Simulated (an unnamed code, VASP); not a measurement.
# Cross-check of GaCuCCl4O between VASP and the unnamed code

Wanted: the spread between two codes on one cell, functional and k mesh. The cell is taken from a series of runs on this material, whose earlier steps may have relaxed, scaled, displaced or heated it; both programs get it as it stands.

Method: plane waves, with VASP 6.6.1 beside it; r2SCAN, in the unnamed code.

### Step 1. The starting structure

The cell holds 16 atoms: 2 Ga, 2 Cu, 2 C, 8 Cl and 2 O. Cell: a = 6.877 Å, b = 7.015 Å, c = 8.759 Å, α = 81.0°, β = 69.5°, γ = 85.7°. It derives from GaCuCCl4O.

### Step 2. The unnamed code: single point, r2SCAN

The unnamed code runs on its PAW soft_1 files.

A single point takes one fixed geometry, so differences don't come from the geometry; what else differs is listed under the comparison.

input.yaml reads:

```yaml
crystal:
  lattice:
    - [6.8769, 0.0, 0.0]
    - [0.522228115, 6.9960358808, 0.0]
    - [3.0741926905, 1.1449101349, 8.1219214749]
  atoms:
    - { symbol: Ga, position: [0.2081665666, 0.7574132111, 0.7643240985] }
    - { symbol: Ga, position: [0.7918334334, 0.2425867889, 0.2356759015] }
    - { symbol: Cu, position: [0.022745104, 0.7338024064, 0.2203571138] }
    - { symbol: Cu, position: [0.977254896, 0.2661975936, 0.7796428862] }
    - { symbol: C, position: [0.2827240723, 0.7757339647, 0.2143510568] }
    - { symbol: C, position: [0.7172759277, 0.2242660353, 0.7856489432] }
    - { symbol: Cl, position: [0.9210642142, 0.756937292, 0.9889027727] }
    - { symbol: Cl, position: [0.0789357858, 0.243062708, 0.0110972273] }
    - { symbol: Cl, position: [0.7852164132, 0.9565929156, 0.3873724251] }
    - { symbol: Cl, position: [0.2147835868, 0.0434070844, 0.6126275749] }
    - { symbol: Cl, position: [0.8424017929, 0.4560128272, 0.3819958627] }
    - { symbol: Cl, position: [0.1575982071, 0.5439871728, 0.6180041373] }
    - { symbol: Cl, position: [0.4876463372, 0.6931938752, 0.8219630673] }
    - { symbol: Cl, position: [0.5123536628, 0.3068061248, 0.1780369327] }
    - { symbol: O, position: [0.4396928157, 0.8115366937, 0.2184202269] }
    - { symbol: O, position: [0.5603071843, 0.1884633063, 0.7815797731] }
kpoints:
  mp_grid: { grid: [4, 4, 4] }
  band_path:
    path:
      - [0.0, 0.0, 0.0]
      - [0.0, -0.5, 0.0]
      - [-0.5, 0.0, 0.0]
      - [0.0, 0.0, -0.5]
      - [-0.5, -0.5, -0.5]
      - [-0.5, 0.0, -0.5]
      - [0.0, -0.5, -0.5]
      - [-0.5, -0.5, 0.0]
    npoints: 1
hamiltonian:
  xc: r2scan
  pseudopotentials: { kind: paw, paw: { folder: soft_1 } }
scf:
  occupations: { method: fixed }
  n_extra_bands: 9
output:
  eigenvalues: true
  forces: true
  stress: true
  write_density: true
  write_potential: true
  elf: true
  volumetric_format: npy
```

Started as:

```
> dft run input.yaml --threads 2 --pin off --max-ram 73728MiB --backend cuda --events-out ev --progress --plain --runs-dir out --devices 1 --max-vram 13GiB
```

Numbers of over 12 decimals in the logs are rounded to 6 here.

Output:

```text
scf.n_extra_bands = 9 over 70 filled bands (N_el = 140.0): the run solves 79 bands
GPUs: using 1 of 1 available (devices: 1).
Engine: dft, x86_64-unknown-linux-gnu
Pseudopotentials: kind: paw
Pseudopotential: Ga, paw, valence charge 13, recommended cutoff 500 eV (meta_gga), soft_1/Ga.paw
Pseudopotential: Cu, paw, valence charge 19, recommended cutoff 500 eV (meta_gga), soft_1/Cu.paw
Pseudopotential: C, paw, valence charge 4, recommended cutoff 500 eV (meta_gga), soft_1/C.paw
Pseudopotential: Cl, paw, valence charge 7, recommended cutoff 500 eV (meta_gga), soft_1/Cl.paw
Pseudopotential: O, paw, valence charge 6, recommended cutoff 500 eV (meta_gga), soft_1/O.paw
Functional definition: r2SCAN
  parameter k0 = 0.174
  parameter k1 = 0.065
  parameter a1 = 4.9479
  exchange = r2scan_x(k0 = k0, k1 = k1, a1 = a1)
  correlation = r2scan_c
device memory: the entry about to start is reckoned to put 4.9 GiB on a device that reports 55.2 GiB free (of which the cap on the GPU budget leaves the run 13.0 GiB)
GPU FFT provider: cuFFT
GPU libraries: cuBLAS 13.8.2, cuFFT 12.4.0, cuSOLVER 12.3.4
Crystal: 16 atoms, lattice volume = 390.754 Å³
Basis set: ecut = 500 eV, 9903 PW (Γ), exchange–correlation on 216×216×256 points (64 copies of the dense FFT grid, shifted against one another)
Bands: 79, of which v1, the nominal top of the filled ones, is band 70 counted from 1 (69 counted from 0)
Symmetry: 2 space group operations
Space group: P-1 (ITA 2), of the structure as read, at distance tolerance 7.3e-5 Å
k-points: 36 of 64
Non-local potential: Ga, projectors of the file, l = 0: 2, l = 1: 2, l = 2: 3, l = 3: 1
Non-local potential: Cu, projectors of the file, l = 0: 3, l = 1: 2, l = 2: 3, l = 3: 1
Non-local potential: C, projectors of the file, l = 0: 2, l = 1: 2, l = 2: 1
Non-local potential: Cl, projectors of the file, l = 0: 2, l = 1: 2, l = 2: 1
Non-local potential: O, projectors of the file, l = 0: 2, l = 1: 2, l = 2: 1
PAW form: soft (Blöchl's): semilocal exchange-correlation on the pseudo side does not see the compensation charge
PAW frozen core: Ga, regenerated for the run's functional (the file was generated under x = pbe(κ = 0.804, μ = 0.219515), c = pbe(β = 0.066725))
PAW frozen core: Cu, regenerated for the run's functional (the file was generated under x = pbe(κ = 0.804, μ = 0.219515), c = pbe(β = 0.066725))
PAW frozen core: C, regenerated for the run's functional (the file was generated under x = pbe(κ = 0.804, μ = 0.219515), c = pbe(β = 0.066725))
PAW frozen core: Cl, regenerated for the run's functional (the file was generated under x = pbe(κ = 0.804, μ = 0.219515), c = pbe(β = 0.066725))
PAW frozen core: O, regenerated for the run's functional (the file was generated under x = pbe(κ = 0.804, μ = 0.219515), c = pbe(β = 0.066725))
PAW one-centre angular grid: Ga, 590 points (default); XC on 160 Gauss nodes
PAW one-centre angular grid: Cu, 590 points (default); XC on 160 Gauss nodes
PAW one-centre angular grid: C, 302 points (default); XC on 219 of its mesh's 2255 points in the sphere
PAW one-centre angular grid: Cl, 302 points (default); XC on 160 Gauss nodes
PAW one-centre angular grid: O, 302 points (default); XC on 160 Gauss nodes
Initial density: superposition of atomic densities (chi_scale 0.1, normalization cell, long waves kept (reshape's long-wave potential 0.29 eV rms))
Initial wavefunctions: pseudopotential atomic-orbital guess
GPU buffer pool allocated for 186624 grid points (all kernels)
GPU transforms: local potential and band sums: pruned to the plane-wave sphere, on 54×54×64
Functional: x = r2scan, c = r2scan; τ floored in thin density (d = 2e-4 eV/Å³)
SCF iter   1: F=—  HF=-31173.635346 eV  |F-HF|=—  |Δ(HF+E_count)|=         —  Δρ=1.07e-1  dr2=4.22e1  dr2_τ=1.01e0  ethr=3.10e-3  ⟨swp⟩=5.0  Hψ=11886  notcnv=0  defer=110
preconditioner: auto → Resta (q_TF=auto, 2.299 Å⁻¹)  ε∞=3.5  [insulator: Δε(μ)=4.136 eV  Ē_g=13.278 eV  n_scr=82 (ndim 8)  ℏωp=20.9 eV  f_vac=0.141  ε∞_Penn≈3.5]
SCF iter   2: F=—  HF=-31165.696391 eV  |F-HF|=—  |Δ(HF+E_count)|=    7.94e0  Δρ=7.75e-2  dr2=1.22e1  dr2_τ=7.63e-1  ethr=3.10e-3  ⟨swp⟩=4.0  Hψ=7978  notcnv=0  defer=108
SCF iter   3: F=—  HF=-31163.828210 eV  |F-HF|=—  |Δ(HF+E_count)|=    1.87e0  Δρ=3.65e-2  dr2=5.24e0  dr2_τ=5.07e-2  ethr=3.10e-3  ⟨swp⟩=3.0  Hψ=6867  notcnv=0  defer=182
SCF iter   4: F=—  HF=-31162.865400 eV  |F-HF|=—  |Δ(HF+E_count)|=   9.63e-1  Δρ=1.81e-2  dr2=9.18e-1  dr2_τ=7.61e-2  ethr=3.10e-3  ⟨swp⟩=3.0  Hψ=5540  notcnv=0  defer=183
SCF iter   5: F=—  HF=-31162.826964 eV  |F-HF|=—  |Δ(HF+E_count)|=   3.84e-2  Δρ=1.37e-2  dr2=3.91e-1  dr2_τ=3.43e-3  ethr=6.56e-4  ⟨swp⟩=2.9  Hψ=5830  notcnv=0  defer=248
SCF iter   6: F=—  HF=-31162.895234 eV  |F-HF|=—  |Δ(HF+E_count)|=   6.83e-2  Δρ=5.78e-3  dr2=1.43e-1  dr2_τ=6.43e-3  ethr=2.79e-4  ⟨swp⟩=2.7  Hψ=4766  notcnv=0  defer=237
SCF iter   7: F=—  HF=-31162.875020 eV  |F-HF|=—  |Δ(HF+E_count)|=   2.02e-2  Δρ=5.36e-3  dr2=8.56e-2  dr2_τ=3.37e-4  ethr=1.02e-4  ⟨swp⟩=2.1  Hψ=5336  notcnv=0  defer=249
SCF iter   8: F=—  HF=-31162.866742 eV  |F-HF|=—  |Δ(HF+E_count)|=   8.28e-3  Δρ=1.90e-3  dr2=1.07e-2  dr2_τ=4.26e-5  ethr=6.12e-5  ⟨swp⟩=2.0  Hψ=3421  notcnv=0  defer=250
SCF iter   9: F=—  HF=-31162.867009 eV  |F-HF|=—  |Δ(HF+E_count)|=   2.67e-4  Δρ=1.08e-3  dr2=3.33e-3  dr2_τ=7.87e-6  ethr=7.65e-6  ⟨swp⟩=3.0  Hψ=4971  notcnv=0  defer=252
SCF iter  10: F=—  HF=-31162.866760 eV  |F-HF|=—  |Δ(HF+E_count)|=   2.49e-4  Δρ=2.65e-4  dr2=1.89e-4  dr2_τ=1.04e-6  ethr=2.38e-6  ⟨swp⟩=2.0  Hψ=3576  notcnv=0  defer=251
SCF iter  11: F=—  HF=-31162.866470 eV  |F-HF|=—  |Δ(HF+E_count)|=   2.90e-4  Δρ=2.93e-5  dr2=3.23e-6  dr2_τ=9.52e-8  ethr=1.35e-7  ⟨swp⟩=2.0  Hψ=4122  notcnv=0  defer=108
SCF iter  12: F=—  HF=-31162.867035 eV  |F-HF|=—  |Δ(HF+E_count)|=   5.66e-4  Δρ=2.41e-5  dr2=1.58e-6  dr2_τ=6.72e-8  ethr=2.31e-9  ⟨swp⟩=2.0  Hψ=5022  notcnv=0  defer=108
SCF iter  13: F=—  HF=-31162.867035 eV  |F-HF|=—  |Δ(HF+E_count)|=   1.72e-7  Δρ=1.31e-5  dr2=4.64e-7  dr2_τ=1.07e-8  ethr=1.13e-9  ⟨swp⟩=2.0  Hψ=5256  notcnv=0  defer=108
SCF iter  14: F=-31162.867035 eV  HF=-31162.867035 eV  |F-HF|=8.97e-9  |Δ(HF+E_count)|=   7.84e-8  Δρ=2.45e-6  dr2=2.22e-8  dr2_τ=1.23e-9  ethr=7.14e-11  ⟨swp⟩=19.6  Hψ=28794  notcnv=0
SCF 1 converged in 14 iterations: F = -31162.867035 eV  dr2 = 2.22e-8
  greatest PAW one-centre occupation: 1.002 electrons in one spin orbital (limit 2), on the Cu atom at site 3 (counted from 0), in its partial waves of l = 0
device memory: the entry about to start is reckoned to put 1.9 GiB on a device that reports 49.9 GiB free (of which the cap on the GPU budget leaves the run 13.0 GiB)
NSCF: frozen V_eff on 8 k-points
SCF converged after 14 iterations
Free energy (F): -31162.867035 eV
Harris-Foulkes:  -31162.867035 eV  (|F-HF|=8.97e-9)
Internal energy: -31162.867035 eV  (E = F + TS)
E sigma→0 (E₀):  -31162.867035 eV
Fermi energy:    1.459912 eV
--- Per-component energies (eV) ---
  E_band       = -2000.052787
  E_kinetic    = 2446.423005
  E_local      = -22957.994792  (includes V_loc(G=0)·N_el)
  E_nonlocal   = 2040.119800
  E_hartree    = 10290.599724
  E_xc         = -1284.894396
  E_vxc        = -1627.302783  (∫ρ·V_xc dr)
  E_paw        = -13566.212234  (= ΣΔE_a)
  E_vpaw       = -2574.850527  (= ΣTr[D̂ρ^β])
  E_aug_tail   = 0.001587  (compensation charges beyond the density's cutoff)
  E_vtau       = 92.363423  (kinetic-family band-sum trace: ∫τ·v_τ [+ j·A + Jᵃ·Aᵃ] dr)
  E_ewald      = -8127.796701
  E_core_change = -3.113028  (= ΣΔE_core)
  E_smearing   = -0.000000  (= −TS)
  E_closure    = -0.000000  (closes the sum)
  Σ components = -31162.867035   (vs F -31162.867035, Δ=0.00e0)
--- Forces (eV/Å), atoms counted from 1 ---
  atom   1  Ga    -0.00196887    -0.00047770    -0.02307788
  atom   2  Ga     0.00196887     0.00047770     0.02307788
  atom   3  Cu     0.12388551     0.04046829     0.00130067
  atom   4  Cu    -0.12388551    -0.04046829    -0.00130067
  atom   5  C      0.75325560     0.17561149     0.03314056
  atom   6  C     -0.75325560    -0.17561149    -0.03314056
  atom   7  Cl     0.15605614    -0.02147692    -0.13433985
  atom   8  Cl    -0.15605614     0.02147692     0.13433985
  atom   9  Cl    -0.01442288     0.15504808    -0.17486475
  atom  10  Cl     0.01442288    -0.15504808     0.17486475
  atom  11  Cl    -0.07027971    -0.14857472    -0.14966550
  atom  12  Cl     0.07027971     0.14857472     0.14966550
  atom  13  Cl    -0.26104696     0.03774294    -0.03844474
  atom  14  Cl     0.26104696    -0.03774294     0.03844474
  atom  15  O     -0.93059373    -0.21730880    -0.02536092
  atom  16  O      0.93059373     0.21730880     0.02536092
  max |Σ_I F_I| component: 0.00e0 eV/Å
--- Stress (GPa, compression-positive) ---
       -1.688393      -0.242008      -0.024313
       -0.242008      -0.654625      -0.056995
       -0.024316      -0.056996      -0.612799
  P = ⅓ Tr σ = -0.9853 GPa (-9.853 kbar)
--- Band table (eV; the first three rows and the last of 36) ---
  k-point 0: bands = [... 66 lower, 1.1808, 1.2420, 1.3290, 1.4434, 5.0442, 5.3573, 5.5594, 5.6022, ... 5 higher]
  k-point 1: bands = [... 66 lower, 1.1742, 1.2701, 1.3420, 1.4260, 5.0889, 5.3514, 5.5387, 5.6016, ... 5 higher]
  k-point 2: bands = [... 66 lower, 1.1781, 1.2948, 1.3498, 1.3998, 5.1413, 5.3615, 5.5273, 5.5884, ... 5 higher]
  k-point 35: bands = [... 66 lower, 1.0981, 1.1765, 1.3683, 1.4191, 5.4979, 5.5238, 5.5261, 5.6439, ... 5 higher]
```

Wall time 15 s (1 × NVIDIA H100 80GB HBM3 (shared by up to 6 runs) with 2 threads of AMD EPYC 7R13 (Zen 3), shared host); peak memory 2 GiB.

[end of part 1 of 2]

[Lines on the potential files, build, host, timing and source positions are cut from VASP's logs without a mark.]

[Logs are printed without paths, hosts, clocks, repeated set-up lines and the standing remarks that a program may print on its own settings, such as how far it seeks lower states.]

[Hosts, paths, dates, database ids (printed as entryN), source tags and the programs' standing remarks are cut or masked in the printed files.]

[VASP runs that did not converge can be left out without a line of their own.]
